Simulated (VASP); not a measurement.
# VSi2 under several levels and settings

How do the results for VSi2 move with the method? The steps: reference run, density, ELF and potential (RPBE + D3(BJ)), full relaxation (PBEsol, cell expanded, through ASE) and relaxing cell and atoms (SCAN + U, atoms displaced, through ASE), changed input. The start is a computed cell from the Materials Project.

Method: PBE, spin-polarised from a ferromagnetic start; plane waves and PAW (V_sv, Si), in the first sound run; inputs show where later runs differ, in VASP 6.6.1.

Report form: the programs' logs are mostly left out.

### Step 1. The structure

It takes space group P6_222 (No. 180, hexagonal). The conventional cell has a = 4.535 Å, b = 4.535 Å, c = 6.319 Å, α = 90.00°, β = 90.00°, γ = 120.00°. Nearest to V lie 10 Si at 2.49 to 2.65 Å. Nearest to Si lie 5 Si at 2.46 to 2.65 Å and 5 V at 2.49 to 2.65 Å. Farther neighbours are not listed.

### Step 2. Reference run

A single point gives energy, forces and stress at these settings. PBE, the usual starting point, adds the gradient of the density.

INCAR reads:

```
SYSTEM = VSi2
PREC = Accurate
ENCUT = 400
EDIFF = 1E-06
NELM = 100
ISMEAR = -1
SIGMA = 0.05
LREAL = .FALSE.
ALGO = Normal
GGA = PE
NBANDS = 45
ISPIN = 2
MAGMOM = 2 2 2 0 0 0 0 0 0
LMAXMIX = 4
LORBIT = 11
LWAVE = .FALSE.
LCHARG = .FALSE.
KPAR = 4
ISIF = 2
```

POSCAR reads:

```
VSi2
1.0
    4.5347995798      0.0000000000      0.0000000000
   -2.2673997899      3.9272516372      0.0000000000
    0.0000000000      0.0000000000      6.3189006300
V Si
3 6
Direct
    0.5000000000      0.0000000000      0.5000000000
    0.5000000000      0.5000000000      0.8333333333
    0.0000000000      0.5000000000      0.1666666667
    0.3249864500      0.1624932250      0.1666666667
    0.8375067750      0.1624932250      0.8333333333
    0.1624932250      0.3249864500      0.5000000000
    0.6750135500      0.8375067750      0.1666666667
    0.1624932250      0.8375067750      0.8333333333
    0.8375067750      0.6750135500      0.5000000000
```

KPOINTS reads:

```
Automatic mesh
0
Gamma
7 7 4
0 0 0
```

Potentials, in the order of the species: V_sv and Si (PBE family, release 64).

Command:

```sh
$ mpirun -np 4 vasp_std
```

Run time: 55 s. Hardware: 4 MPI ranks of AMD EPYC 7R43, shared host; peak memory 1 GiB.

The moments of the start collapse, so the state is non-magnetic; other starts or orders were not tried. LASPH is off, so gradient terms of the non-spherical density inside the spheres are left out; for open d or f shells this can shift gaps and moments. At this level the cell is under a pressure of 3.4 GPa, so at these settings it is away from equilibrium.

This step gave:

```
SCF cycles                                        : 15
electrons                                         : 63
bands                                             : 45
irreducible k-points                              : 24
symmetry operations                               : 12
free energy (TOTEN)                               : -63.8688 eV
energy at zero smearing                           : -63.8464 eV
Fermi energy                                      : 11.51 eV
pressure                                          : 3.371 GPa
moment of the cell, from the last line of the log : 0 μB
metallic                                          : yes
```

Spin moment in the PAW sphere by atom:

```csv
atom,spin moment in the PAW sphere (μB)
V1,0.0020
V2,0.0020
V3,0.0020
Si4,0.0000
Si5,0.0000
Si6,0.0000
Si7,0.0000
Si8,0.0000
Si9,0.0000
```

Force by atom:

```csv
atom,x (eV/Å),y (eV/Å),z (eV/Å),size
V1,0.0000,0.0000,0.0000,0.0000
V2,0.0000,0.0000,0.0000,0.0000
V3,0.0000,0.0000,0.0000,0.0000
Si4,0.0586,0.0339,0.0000,0.0677
Si5,-0.0586,0.0339,0.0000,0.0677
Si6,0.0000,0.0677,0.0000,0.0677
Si7,-0.0586,-0.0339,0.0000,0.0677
Si8,0.0586,-0.0339,0.0000,0.0677
Si9,0.0000,-0.0677,0.0000,0.0677
```

The pressure is 3.37 GPa and the largest force 0.068 eV/Å, so the cell is not at a minimum at these settings.

### Step 3. Density, ELF and potential (RPBE + D3(BJ))

This step: RPBE with D3(BJ), spin-polarised from a ferromagnetic start; plane waves and PAW (V_sv, Si) (VASP 6.6.1).

A single point writes out density, ELF and potential. RPBE by itself binds more weakly than PBE and expands cells. A dispersion term adds the long-range attraction that semilocal functionals lack. D3 with Becke-Johnson damping keeps a finite attraction at short range.

INCAR reads:

```
SYSTEM = VSi2
PREC = Accurate
ENCUT = 400
EDIFF = 1E-06
NELM = 100
ISMEAR = -1
SIGMA = 0.02
LREAL = .FALSE.
ALGO = Normal
GGA = RP
IVDW = 12
NBANDS = 45
ISPIN = 2
MAGMOM = 2 2 2 0 0 0 0 0 0
LMAXMIX = 4
LORBIT = 11
LWAVE = .FALSE.
LCHARG = .TRUE.
ISIF = 2
LELF = .TRUE.
LVHAR = .TRUE.
```

POSCAR is that of step 2.

KPOINTS reads:

```
Automatic mesh
0
Gamma
6 6 4
0 0 0
```

Command:

```sh
$ mpirun -np 4 vasp_std
```

The job ended after 81 s (4 MPI ranks; peak memory 0.55 GiB).

With spin, VASP writes an ELF for each channel. The k-mesh is coarse for a metal. The PAW data sets were made with PBE, which is usual practice but a small mismatch for other functionals. At this level the cell is under a tension of 32.3 GPa, so at these settings it is away from equilibrium. Dispersion corrections of this kind ignore metallic screening and tend to overbind metals.

Numbers from this step:

```
SCF cycles              : 20
bands                   : 48
irreducible k-points    : 21
free energy (TOTEN)     : -86.2413 eV
energy at zero smearing : -86.2368 eV
Fermi energy            : 11.61 eV
pressure                : -32.34 GPa
```

Force by atom:

```csv
atom,x (eV/Å),y (eV/Å),z (eV/Å),size
V1,0.0000,0.0000,0.0000,0.0000
V2,0.0000,0.0000,0.0000,0.0000
V3,0.0000,0.0000,0.0000,0.0000
Si4,0.0758,0.0438,0.0000,0.0876
Si5,-0.0758,0.0438,0.0000,0.0876
Si6,0.0000,0.0876,0.0000,0.0876
Si7,-0.0758,-0.0438,0.0000,0.0876
Si8,0.0758,-0.0438,0.0000,0.0876
Si9,0.0000,-0.0876,0.0000,0.0876
```

ELF of up spins in the ab plane at fractional z = 0.167, with atoms of V and Si within 0.2 Å of it. It is the smooth field of the valence electrons, not physical close to the nuclei.

Values, 14 rows by 14 columns, each cell a mean:
```
0.65 0.68 0.72 0.71 0.66 0.59 0.54 0.58 0.53 0.37 0.31 0.42 0.60 0.66
0.59 0.60 0.61 0.58 0.53 0.51 0.59 0.59 0.34 0.13 0.12 0.39 0.64 0.66
0.39 0.32 0.29 0.29 0.35 0.51 0.66 0.57 0.24 0.10 0.24 0.60 0.69 0.57
0.19 0.22 0.20 0.15 0.27 0.56 0.70 0.58 0.32 0.34 0.57 0.70 0.54 0.28
0.47 0.54 0.44 0.19 0.25 0.56 0.68 0.61 0.52 0.59 0.66 0.53 0.27 0.26
0.67 0.68 0.58 0.21 0.26 0.51 0.60 0.60 0.59 0.60 0.50 0.24 0.29 0.58
0.59 0.66 0.48 0.17 0.31 0.49 0.54 0.54 0.53 0.46 0.28 0.20 0.55 0.66
0.65 0.59 0.27 0.25 0.46 0.56 0.57 0.57 0.55 0.42 0.20 0.32 0.65 0.66
0.53 0.29 0.24 0.53 0.64 0.61 0.58 0.64 0.64 0.43 0.18 0.33 0.60 0.65
0.21 0.28 0.55 0.69 0.57 0.39 0.46 0.65 0.68 0.44 0.18 0.19 0.31 0.31
0.33 0.54 0.70 0.58 0.28 0.16 0.38 0.64 0.65 0.44 0.24 0.18 0.19 0.22
0.58 0.67 0.63 0.29 0.09 0.13 0.42 0.63 0.57 0.47 0.46 0.49 0.51 0.52
0.64 0.66 0.54 0.27 0.21 0.33 0.54 0.58 0.54 0.58 0.66 0.70 0.69 0.65
0.65 0.66 0.61 0.53 0.53 0.57 0.58 0.54 0.58 0.63 0.64 0.66 0.68 0.67
```
Columns run along a (4.5 Å), rows up along b (4.5 Å). Atoms in or near the plane, at fractional coordinates: V at (0.00, 0.50), Si at (0.32, 0.16), Si at (0.68, 0.84).

Valence density in the ab plane at fractional z = 0.167, with atoms of V and Si within 0.2 Å of it. It is the smooth field of the valence electrons, not physical close to the nuclei.

Ten steps, logarithmic in the rise over the least value, from '0' (0 e/Å³) to '9' (13 e/Å³), each cell a mean:
```
33333323322233
23332223200233
22322233201332
34332233223333
67632233333334
98742233332357
99632222222479
97422232222589
74333333323578
43333233322355
23332123322333
23320023222332
33321233223333
33333332333333
```
Columns run along a (4.5 Å), rows up along b (4.5 Å). Atoms in or near the plane, at fractional coordinates: V at (0.00, 0.50), Si at (0.32, 0.16), Si at (0.68, 0.84).

Electrostatic potential energy in the ab plane at fractional z = 0.167, with atoms of V and Si within 0.2 Å of it. With pseudopotentials it is smooth inside the atoms' cores, unlike the true potential.

Ten even steps from '_' (-94 eV) to '@' (-1 eV), each cell a mean:
```
@@@@@@%%@@@@@@@@##--..--##@@
@@@@@@@@@@@@@@##--____--%%@@
@@@@@@@@@@@@@@**..__..**@@@@
%%%%%%@@@@@@%%++::::++%%@@@@
**++**%%@@@@@@##**##%%@@@@%%
--==++%%@@@@@@@@@@@@@@@@##++
--==**@@@@@@@@@@@@@@@@%%++--
--++##@@@@@@@@@@@@@@@@##==--
++##@@@@@@%%%%%%@@@@@@##++==
%%@@@@%%**====##@@@@@@%%####
@@@@@@++..__::##@@@@@@@@@@@@
@@@@##..____==%%@@@@@@@@@@@@
@@@@**..__--##@@@@@@@@@@@@@@
@@@@##==++##@@@@@@%%**##%%@@
```
Columns run along a (4.5 Å; values clipped at the 3rd and 97th percentile), rows up along b (4.5 Å). Atoms in or near the plane, at fractional coordinates: V at (0.00, 0.50), Si at (0.32, 0.16), Si at (0.68, 0.84).

The pressure is -32.34 GPa and the largest force 0.088 eV/Å, so the cell is not at a minimum at these settings.

### Step 4. Full relaxation (PBEsol, cell expanded, through ASE)

This step: PBEsol, spin-polarised from a ferromagnetic start; plane waves and PAW (V_sv, Si) (VASP 6.6.1).

The start need not lie at this functional's minimum. ISIF = 3 frees volume, shape and positions, and EDIFFG sets the threshold on forces and stress at which the search stops. PBEsol restores the gradient expansion of exchange and is tuned for the cells of solids.

run.py reads:

```python
import numpy as np
from ase.calculators.vasp import Vasp
from ase.io import read

atoms = read('VSi2.xyz')

calc = Vasp(
    xc='pbesol',
    pp='PBE',
    prec='Accurate',
    encut=400,
    ediff=1e-06,
    nelm=100,
    ismear=-1,
    sigma=0.1,
    lreal=False,
    algo='Normal',
    nbands=45,
    ispin=2,
    lmaxmix=4,
    lorbit=11,
    lwave=False,
    lcharg=False,
    kpar=4,
    ibrion=2,
    nsw=60,
    isif=3,
    ediffg=-0.01,
    pp_version='64',
    setups={'V': '_sv', 'Si': ''},
    kpts=(6, 6, 4),
    gamma=True,
    txt='vasp.out',
    magmom=[2.0, 2.0, 2.0, 0.0, 0.0, 0.0, 0.0, 0.0, 0.0],
)
atoms.calc = calc

print("energy (eV):", round(atoms.get_potential_energy(), 6))
print("Fermi level (eV):", round(calc.get_fermi_level(), 4))
print("forces (eV/A):")
print(np.round(atoms.get_forces(), 4))
print("stress (GPa, Voigt, tension positive):", np.round(atoms.get_stress() * 160.21766, 3))
print("magnetic moment (muB):", round(atoms.get_magnetic_moment(), 3))
print("cell (A, degrees):", np.round(atoms.cell.cellpar(), 4))
print("volume (A^3):", round(atoms.get_volume(), 4))
print("positions:")
print(np.round(atoms.get_scaled_positions(), 5))
```

VSi2.xyz reads:

```xyz
9
Lattice="4.7510621455 0.0000000000 0.0000000000 -2.3755310727 4.1145405130 0.0000000000 0.0000000000 0.0000000000 6.6202461776" Properties=species:S:1:pos:R:3 pbc="T T T"
V      2.3755310728      0.0000000000      3.3101230888
V      1.1877655364      2.0572702565      5.5168718144
V     -1.1877655364      2.0572702565      1.1033743632
Si     1.1580231153      0.6685849574      1.1033743632
Si     3.5930390302      0.6685849574      5.5168718144
Si     0.0000000000      1.3371699147      3.3101230888
Si     1.2175079575      3.4459555556      1.1033743632
Si    -1.2175079574      3.4459555556      5.5168718144
Si     2.3755310728      2.7773705983      3.3101230888
```

Command:

```sh
$ export ASE_VASP_COMMAND="mpirun -np 4 vasp_std"
$ python run.py
```

Run time: 7.3 min. Hardware: 4 MPI ranks; peak memory 1.1 GiB; 29 min of CPU time.

After so large a change of volume the plane waves of the start cell no longer fit, so the final stress carries a basis-set error. The run keeps the 12 symmetry operations of its start, so it cannot find a distortion of lower symmetry.

Step by step:

```csv
step,energy less that of the first step (eV),largest force (eV/Å),pressure (GPa),volume (Å³)
1,0.0000,0.0379,-20.05,129.42
2,-0.0039,0.2228,32.24,98.56
3,-1.2357,0.1057,-0.69,112.48
4,-1.2364,0.1076,-0.14,112.15
5,-1.2359,0.1096,0.43,111.82
6,-1.2453,0.0429,0.61,111.56
7,-1.2456,0.0530,0.58,111.60
8,-1.2461,0.0117,-0.52,112.24
9,-1.2465,0.0276,-0.10,111.99
10,-1.2467,0.0070,0.00,111.95
```

```csv
"conventional cell, symmetrised",before,after,change
a (Å),4.751,4.520,-4.9 %
b (Å),4.751,4.520,-4.9 %
c (Å),6.620,6.327,-4.4 %
volume (Å³/atom),14.38,12.44,-13.5 %
```

Final coordinates:

```xyz
9
Lattice="4.5199 0.0000 0.0000 -2.2600 3.9144 0.0000 0.0000 0.0000 6.3273" Properties=species:S:1:pos:R:3 pbc="T T T"
V     2.2600    0.0000    3.1636
V     1.1300    1.9572    5.2727
V    -1.1300    1.9572    1.0545
Si    1.1084    0.6399    1.0545
Si    3.4115    0.6399    5.2727
Si    0.0000    1.2798    3.1636
Si    1.1516    3.2744    1.0545
Si   -1.1516    3.2744    5.2727
Si    2.2600    2.6345    3.1636
```

This step gave:

```yaml
bands: 45
free_energy_toten: -68.8565 eV
energy_at_zero_smearing: -68.7794 eV
fermi_energy: 11.49 eV
pressure: 0.002391 GPa
scf_cycles_over_all_ionic_steps: 90
```

It ends with a largest force of 0.007 eV/Å and a pressure of 0.00 GPa.

### Step 5. Relaxing cell and atoms (SCAN + U, atoms displaced, through ASE), changed input

This step: SCAN, DFT+U (V d 4 eV), spin-polarised from a ferromagnetic start; plane waves and PAW (V, Si) (VASP 6.6.1).

The start need not lie at this functional's minimum. ISIF = 3 frees volume, shape and positions, and EDIFFG sets the threshold on forces and stress at which the search stops. SCAN adds the kinetic-energy density; it is numerically more delicate than r2SCAN. A Hubbard U penalises fractional filling of the localised shell, which semilocal functionals favour. Some settings are moved from the usual, to see what they do.

Changes to run.py since step 4:

```diff
@@ -2,8 +2,11 @@
 from ase.calculators.vasp import Vasp
-from ase.io import read
+from ase import Atoms
 
-atoms = read('VSi2.xyz')
+atoms = Atoms(['V', 'V', 'V', 'Si', 'Si', 'Si', 'Si', 'Si', 'Si'],
+              cell=[[4.53479958, 0.0, 0.0], [-2.26739979, 3.92725164, 0.0], [0.0, 0.0, 6.31890063]],
+              scaled_positions=[[0.515564, -0.004089, 0.499235], [0.501084, 0.489308, 0.816849], [-0.020405, 0.480658, 0.177123], [0.361107, 0.179092, 0.145142], [0.833748, 0.169026, 0.82846], [0.145648, 0.338865, 0.499755], [0.661095, 0.829672, 0.188906], [0.145848, 0.824623, 0.824269], [0.8369, 0.683816, 0.507483]],
+              pbc=True)
 
 calc = Vasp(
-    xc='pbesol',
+    xc='scan',
     pp='PBE',
@@ -13,8 +16,15 @@
     nelm=100,
-    ismear=-1,
-    sigma=0.1,
-    lreal=False,
+    ismear=-4,
+    sigma=0.01,
+    lreal='Auto',
     algo='Normal',
-    nbands=45,
+    lasph=True,
+    nbands=33,
     ispin=2,
+    ldau=True,
+    ldautype=2,
+    ldaul=[2, -1],
+    ldauu=[4.0, 0.0],
+    ldauj=[0.0, 0.0],
+    ldauprint=1,
     lmaxmix=4,
@@ -27,5 +37,5 @@
     isif=3,
-    ediffg=-0.01,
+    ediffg=-0.05,
     pp_version='64',
-    setups={'V': '_sv', 'Si': ''},
+    setups={'V': '', 'Si': ''},
     kpts=(6, 6, 4),
```

PAW data sets: V and Si (PBE family, release 64).

Run time: 47 min. Hardware: 4 MPI ranks.

The run was cut off at its time limit.

### Step 6. Summary of results

- pressure (PBE, 7×7×4 mesh, ferromagnetic start): 3.37 GPa (xx, yy, zz: 2.90, 2.90, 4.31)
- moment of the cell (PBE, 7×7×4 mesh, ferromagnetic start): 0 μB
- pressure (RPBE + D3(BJ), 6×6×4 mesh, ferromagnetic start): -32.3 GPa (xx, yy, zz: -33.22, -33.22, -30.57)
- moment of the cell (RPBE + D3(BJ), 6×6×4 mesh, ferromagnetic start): 0 μB
- relaxed volume (PBEsol, 6×6×4 mesh, cell expanded, ferromagnetic start): 12.44 Å³/atom
- relaxed conventional cell a, b, c (PBEsol, 6×6×4 mesh, cell expanded, ferromagnetic start): 4.520, 4.520, 6.327 Å; angles 90.0, 90.0, 120.0°
- space group after relaxing, within 0.02 Å (held by the run) (PBEsol, 6×6×4 mesh, cell expanded, ferromagnetic start): P6_222 (No. 180)

In words: Total energies from different functionals or data sets have different zeros and can't be compared. Reference run: Of the spin moment in the PAW sphere by atom, the largest in size is 0.0020 μB, on V1. Full relaxation (PBEsol, cell expanded, through ASE): The cell shrank by 13.5 % in volume. First to last step the energy falls by 1.247 eV; the largest move, 0.008 Å, is that of Si4 and 5 other atoms alike. The k-sampling is coarse for a metal, so the Fermi level, moments, pressures and the shape of the cell carry errors. Only the typed magnetic starts were tried, so the magnetic ground state may differ and with it the other results. No search among competing phases was made, and a listed structure need not be the one stable at ambient conditions. All values are for a static lattice at zero temperature.

[Lines on the potential files, build, host, timing and source positions are cut from VASP's logs without a mark.]

[Logs are printed without paths, hosts, clocks, repeated set-up lines and the standing remarks that a program may print on its own settings, such as how far it seeks lower states.]

[Hosts, paths, dates, database ids (printed as entryN), source tags and the programs' standing remarks are cut or masked in the printed files.]

[A measured line is paired with the nearest computed mode of its activity, which favours agreement.]

[In band tables of VASP the shares of atoms and orbitals are scaled to a sum of 1 inside the atoms' spheres.]
